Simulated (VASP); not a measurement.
Wanted: the native input for a VASP 6.6.1 run.

* Task: single point
* Functional: PBEsol
* Potentials or basis: VASP PAW PBE potentials, release 64 (V_sv, Br, O)
* Cutoff: 520 eV
* k mesh: 6 × 5 × 3
* Occupations: gaussian, width 0.05 eV
* Spin: collinear spin, antiferromagnetic start
* Starting moments: [1.66, -1.64, -0.02, 0.01, -0.01, -0.02] μB
* Hubbard terms: V d U = 4.0 eV, J = 0.5 eV
* Dipole correction: no
* LDAUTYPE: 1
* Hund's J: 0.5
* Further INCAR settings: ALGO = Normal; EDIFF = 1e-06; NBANDS = 39

The structure of VBrO lies in POSCAR:

```
VBrO
1.0
    3.3800001300      0.0000000000      0.0000000000
    0.0000000000      3.7750001500      0.0000000000
    0.0000000000      0.0000000000      8.4250003300
V Br O
2 2 2
Direct
    0.5000000000      0.5000000000      0.1040000000
    0.0000000000      0.0000000000      0.8960000000
    0.0000000000      0.5000000000      0.3280000000
    0.5000000000      0.0000000000      0.6720000000
    0.0000000000      0.5000000000      0.9630000000
    0.5000000000      0.0000000000      0.0370000000
```

One way to write it, as run:

INCAR

```
SYSTEM = VBrO
PREC = Accurate ; ENCUT = 520
EDIFF = 1E-6 ; ISMEAR = 0
SIGMA = 0.05 ; LREAL = .FALSE.
LASPH = .TRUE. ; NELM = 150
ALGO = Normal ; ISIF = 2
LWAVE = .FALSE. ; LCHARG = .TRUE.
ISPIN = 2 ; MAGMOM = 1.66 -1.64 -0.02 0.01 -0.01 -0.02
LORBIT = 11 ; LMAXMIX = 4
LDAU = .TRUE. ; LDAUTYPE = 1
LDAUL = 2 -1 -1 ; LDAUU = 4 0 0
LDAUJ = 0.5 0 0 ; LDAUPRINT = 1
GGA = PS ; LELF = .TRUE.
LVHAR = .TRUE. ; NBANDS = 39
```

KPOINTS

```
Automatic mesh
0
G
  6 5 3
  0 0 0
```

Potentials or basis: VASP PAW PBE potentials, release 64 (V_sv, Br, O).

Run with:

```console
$ cat potpaw_PBE.64/V_sv/POTCAR potpaw_PBE.64/Br/POTCAR potpaw_PBE.64/O/POTCAR > POTCAR
$ mpirun -np 1 vasp_std > vasp.out
```

Results of the run:

```yaml
Pressure: 3.5 GPa
Largest_force: 0.633 eV/Å
Band_gap_on_the_k_mesh: 1.68 eV (least direct gap 1.87 eV)
Net_moment: 0.00 μB per cell
Site_moments: V +1.85, -1.85; Br -0.01, +0.01; O +0.01, -0.01 μB
Valence_electrons_inside_the_program's_atomic_spheres: V 11.34; Br 4.89; O 5.08
```

Caveat: the cell stands under pressure; the PAW data sets were made with another functional, which shifts forces and pressure a little; this functional lacks dispersion, which binds layers or chains, so the pressure and a relaxed spacing across them are unreliable.

Wall time 2.2 min on 1 thread of Intel Xeon 8481C, with other jobs on the host, peak memory 0.35 GiB.
